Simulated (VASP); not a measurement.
## Shielding tensors and field gradients of AlHO2 (Bohmite)

What are the shielding tensors of AlHO2 (Bohmite)? The cell has space group Cmc2_1. The start is a cell from a database of measured crystal structures.

Program: VASP 6.6.1. Level of theory: LDA; plane waves and PAW (Al, O, H), in the first sound run; inputs show where later runs differ. Results are calculated unless marked as measured.

### Step 1. Set-up

Symmetry: Cmc2_1, No. 36, orthorhombic system. The conventional cell has a = 2.876 Å, b = 12.240 Å, c = 3.709 Å, α = 90.00°, β = 90.00°, γ = 90.00°. Nearest to Al lie 6 O at 1.81 to 1.95 Å. O has 2 H at 0.93 to 1.81 Å and 2 Al at 1.90 Å nearest. O has 4 Al at 1.81 to 1.95 Å nearest. H has 1 O at 0.93 Å nearest. Farther neighbours and most contacts between anions are not listed.

Structure file:

```
Al O H
1.0
     1.43800   -6.12000    0.00000
     1.43800    6.12000    0.00000
     0.00000    0.00000    3.70900
Al O H
2 4 2
Direct
  0.68340 0.31660 0.75000
  0.31660 0.68340 0.25000
  0.08180 0.91820 0.73440
  0.91820 0.08180 0.23440
  0.29010 0.70990 0.73130
  0.70990 0.29010 0.23130
  0.02020 0.97980 0.88040
  0.97980 0.02020 0.38040
```

### Step 2. Ground state

The next steps need an insulator, so the gap is checked first.

Input file INCAR:

```
SYSTEM = AlHO2
PREC = Accurate
ENCUT = 520
EDIFF = 1E-07
NELM = 100
ISMEAR = 0
SIGMA = 0.01
LREAL = .FALSE.
ALGO = Normal
GGA = CA
NBANDS = 24
LORBIT = 11
LWAVE = .FALSE.
LCHARG = .FALSE.
KPAR = 4
```

Input file POSCAR:

```
AlHO2
1.0
    1.4380000000     -6.1200000000      0.0000000000
    1.4380000000      6.1200000000      0.0000000000
    0.0000000000      0.0000000000      3.7090000000
Al O H
2 4 2
Direct
    0.6834000000      0.3166000000      0.7500000000
    0.3166000000      0.6834000000      0.2500000000
    0.0818000000      0.9182000000      0.7344000000
    0.9182000000      0.0818000000      0.2344000000
    0.2901000000      0.7099000000      0.7313000000
    0.7099000000      0.2901000000      0.2313000000
    0.0202000000      0.9798000000      0.8804000000
    0.9798000000      0.0202000000      0.3804000000
```

Input file KPOINTS:

```
Automatic mesh
0
Gamma
7 7 5
0 0 0
```

The projector-augmented-wave data sets are Al, O and H (PBE family, release 64).

Run with:

```sh
$ mpirun -np 4 vasp_std
```

The program printed:

```text
[banner, memory and clock lines left out]
running    4 mpi-ranks, on    1 nodes
 distrk:  each k-point on    1 cores,    4 groups
 distr:  one band on    1 cores,    1 groups

 POSCAR found type information on POSCAR AlO H
 POSCAR found :  3 types and       8 ions
|                                                                             |
|               ----> ADVICE to this user running VASP <----                  |
|                                                                             |
|     You enforced a specific xc type in the INCAR file but a different       |
|     [... a line on the potential file left out ...]
|     I HOPE YOU KNOW WHAT YOU ARE DOING!                                     |
|                                                                             |

 LDA part: xc-table for (Slater(with rela. corr.)+CA(PZ))
 , standard interpolation
 POSCAR, INCAR and KPOINTS ok, starting setup
 FFT: planning ... GRIDC
 FFT: planning ... GRID_SOFT
 FFT: planning ... GRID
 WAVECAR not read
 entering main loop
       N       E                     dE             d eps       ncg     rms          rms(c)
DAV:   1     0.141297077865E+03    0.14130E+03   -0.16726E+04  2304   0.125E+03
DAV:   2    -0.540274741756E+02   -0.19532E+03   -0.18726E+03  3128   0.274E+02
DAV:   3    -0.626631822253E+02   -0.86357E+01   -0.86025E+01  3064   0.589E+01
DAV:   4    -0.627364655938E+02   -0.73283E-01   -0.73272E-01  2688   0.627E+00
DAV:   5    -0.627374528543E+02   -0.98726E-03   -0.98721E-03  3072   0.725E-01    0.139E+01
DAV:   6    -0.572383115055E+02    0.54991E+01   -0.17284E+01  3016   0.270E+01    0.468E+00
DAV:   7    -0.570813103416E+02    0.15700E+00   -0.61609E-01  2992   0.517E+00    0.278E+00
DAV:   8    -0.569782105620E+02    0.10310E+00   -0.10503E-01  3008   0.324E+00    0.577E-01
DAV:   9    -0.569719305145E+02    0.62800E-02   -0.20860E-02  3040   0.128E+00    0.214E-01
DAV:  10    -0.569720238548E+02   -0.93340E-04   -0.25189E-03  2656   0.360E-01    0.104E-01
DAV:  11    -0.569719517727E+02    0.72082E-04   -0.65026E-04  3040   0.177E-01    0.304E-02
DAV:  12    -0.569719429495E+02    0.88231E-05   -0.10896E-04  2904   0.967E-02    0.176E-02
DAV:  13    -0.569719390125E+02    0.39370E-05   -0.26924E-05  3008   0.439E-02    0.984E-03
DAV:  14    -0.569719375724E+02    0.14401E-05   -0.50743E-06  2792   0.175E-02    0.344E-03
DAV:  15    -0.569719375701E+02    0.23038E-08   -0.51972E-07  2784   0.549E-03
   1 F= -.56971938E+02 E0= -.56971938E+02  d E =-.764835E-95
```

Wall time 15 s (4 MPI ranks of Intel Xeon 6975P-C (Granite Rapids), shared host); peak memory 0.88 GiB.

Lines that name or quote the potential files are left out of all logs, and their timing lines are given in words.

From OUTCAR (step 2):

```text
ion  position               nearest neighbor table
   1  0.683  0.317  0.750-   6 1.81   3 1.90   3 1.90   5 1.94   5 1.94   6 1.95   2 2.86   2 2.86
                             2 2.86   2 2.86
   2  0.317  0.683  0.250-   5 1.81   4 1.90   4 1.90   6 1.94   6 1.94   5 1.95   1 2.86   1 2.86
                             1 2.86   1 2.86
   3  0.082  0.918  0.734-   7 0.93   1 1.90   1 1.90
   4  0.918  0.082  0.234-   8 0.93   2 1.90   2 1.90
   5  0.290  0.710  0.731-   2 1.81   1 1.94   1 1.94   2 1.95
   6  0.710  0.290  0.231-   1 1.81   2 1.94   2 1.94   1 1.95
   7  0.020  0.980  0.880-   3 0.93
   8  0.980  0.020  0.380-   4 0.93

  LATTYP: Found a base centered orthorhombic cell.
 ALAT       =     2.8760000000
 B/A-ratio  =     4.2559109875
 C/A-ratio  =     1.2896383866

 Subroutine GETGRP returns: Found  4 space group operations
 (whereof  2 operations were pure point group operations)

The static configuration has the point symmetry C_1h.
 The point group associated with its full space group is C_2v.

 Found     48 irreducible k-points:

   k-points           NKPTS =     48   k-points in BZ     NKDIM =     48   number of bands    NBANDS=     24

   dimension x,y,z NGX =    48 NGY =   48 NGZ =   28
   dimension x,y,z NGXF=    96 NGYF=   96 NGZF=   56

   ENCUT  =  520.0 eV  38.22 Ry    6.18 a.u.  11.69 11.69  6.90*2*pi/ulx,y,z

   NELECT =      32.0000    total number of electrons

 k-points in reciprocal lattice and weights: Automatic mesh
   0.00000000  0.00000000  0.00000000       0.004
   0.14285714 -0.00000000  0.00000000       0.016
   0.28571429 -0.00000000  0.00000000       0.016
   0.42857143 -0.00000000  0.00000000       0.016
   0.14285714  0.14285714  0.00000000       0.008
   0.28571429  0.14285714  0.00000000       0.016
   0.42857143  0.14285714  0.00000000       0.016
  -0.42857143  0.14285714  0.00000000       0.016
  -0.28571429  0.14285714  0.00000000       0.016
[...]
0.42857143  0.42857143  0.40000000       0.016
  -0.42857143  0.42857143  0.40000000       0.016

 average (electrostatic) potential at core
       1 -73.8071       2 -73.8071       3 -70.5318       4 -70.5318       5 -69.6691
       6 -69.6691       7 -34.5089       8 -34.5089

 E-fermi :   3.2290

 k-point     1 :       0.0000    0.0000    0.0000
  band No.  band energies     occupation
    ...
     12       1.1603      2.00000
     13       1.8360      2.00000
     14       2.2367      2.00000
     15       2.4930      2.00000
     16       3.0797      2.00000
     17       8.3790      0.00000
     18      11.8419      0.00000
     19      12.2446      0.00000
     20      12.8266      0.00000
     21      14.6261      0.00000
    ...

 k-point     2 :       0.1429   -0.0000    0.0000
  band No.  band energies     occupation
    ...
     12       1.1248      2.00000
     13       1.3845      2.00000
     14       2.2796      2.00000
     15       2.3068      2.00000
     16       2.5027      2.00000
     17       9.1526      0.00000
     18      12.3212      0.00000
     19      12.8319      0.00000
     20      13.1757      0.00000
     21      14.9816      0.00000
    ...

 k-point     3 :       0.2857   -0.0000    0.0000
  band No.  band energies     occupation
    ...
     12       0.8201      2.00000
     13       1.0837      2.00000
     14       1.8460      2.00000
     15       1.9897      2.00000
     16       2.2888      2.00000
     17      10.6077      0.00000
     18      12.8602      0.00000
     19      13.4148      0.00000
     20      13.8699      0.00000
     21      14.7567      0.00000
    ...

  Total       -2.0436431      1.9798585      1.6056490      0.0000000      0.0000000      0.0000000
  in kB      -50.1554931     48.5900776     39.4061549      0.0000000      0.0000000      0.0000000
  external PRESSURE =      12.6135798 kB  Pullay stress =       0.0000000 kB

  energy-cutoff  :      520.00
  volume of cell :       65.28
      direct lattice vectors                 reciprocal lattice vectors
     1.438000000 -6.120000000  0.000000000     0.347705146 -0.081699346  0.000000000
     1.438000000  6.120000000  0.000000000     0.347705146  0.081699346  0.000000000
     0.000000000  0.000000000  3.709000000     0.000000000  0.000000000  0.269614451

 POSITION                                       TOTAL-FORCE (eV/Angst)
 -----------------------------------------------------------------------------------
      1.43800     -2.24482      2.78175         0.000000      0.446462     -0.909779
      1.43800      2.24482      0.92725         0.000000     -0.446462     -0.909779
      1.43800      5.11877      2.72389         0.000000     -3.123711     -2.311520
      1.43800     -5.11877      0.86939         0.000000      3.123711     -2.311520
      1.43800      2.56918      2.71239         0.000000      0.349870      0.906177
      1.43800     -2.56918      0.85789         0.000000     -0.349870      0.906177
      1.43800      5.87275      3.26540         0.000000      2.854340      2.315122
      1.43800     -5.87275      1.41090         0.000000     -2.854340      2.315122
 -----------------------------------------------------------------------------------
    total drift:                               -0.000001     -0.000000      0.000539

  FREE ENERGIE OF THE ION-ELECTRON SYSTEM (eV)
  ---------------------------------------------------
  free  energy   TOTEN  =       -56.9719375701 eV

  energy  without entropy=      -56.9719375701  energy(sigma->0) =      -56.97193757

 total charge
# of ion       s       p       d       tot
------------------------------------------
    1        0.305   0.404   0.000   0.709
    2        0.305   0.404   0.000   0.709
    3        1.540   3.681   0.000   5.221
    4        1.540   3.681   0.000   5.221
    5        1.536   3.620   0.000   5.156
    6        1.536   3.620   0.000   5.156
    7        0.644   0.175   0.000   0.819
    8        0.644   0.175   0.000   0.819
--------------------------------------------------
tot          8.050  15.760   0.000  23.810

[... 3 further parts left out ...]
```

The gap is read on the k-mesh alone, so it is an upper bound where the band edges lie off the mesh. The PAW data sets were made with PBE, though LDA sets exist; this is a small mismatch.

A gap read on the k-mesh alone can miss the band edges.

This step gave:

* free energy (TOTEN): -56.9719 eV
* Fermi energy: 3.229 eV
* pressure: 1.261 GPa
* gap on the k-mesh: 5.295 eV
* least direct gap on the k-mesh: 5.299 eV

The cell has a gap of 5.29 eV on this mesh. Forces of up to 3.9 eV/Å remain in these settings, so the given coordinates are far from this level's minimum.

(Part 1 of 3 ends here.)

[Lines on the potential files, build, host, timing and source positions are cut from VASP's logs without a mark.]

[Logs are printed without paths, hosts, clocks, repeated set-up lines and the standing remarks that a program may print on its own settings, such as how far it seeks lower states.]

[Hosts, paths, dates, database ids (printed as entryN), source tags and the programs' standing remarks are cut or masked in the printed files.]
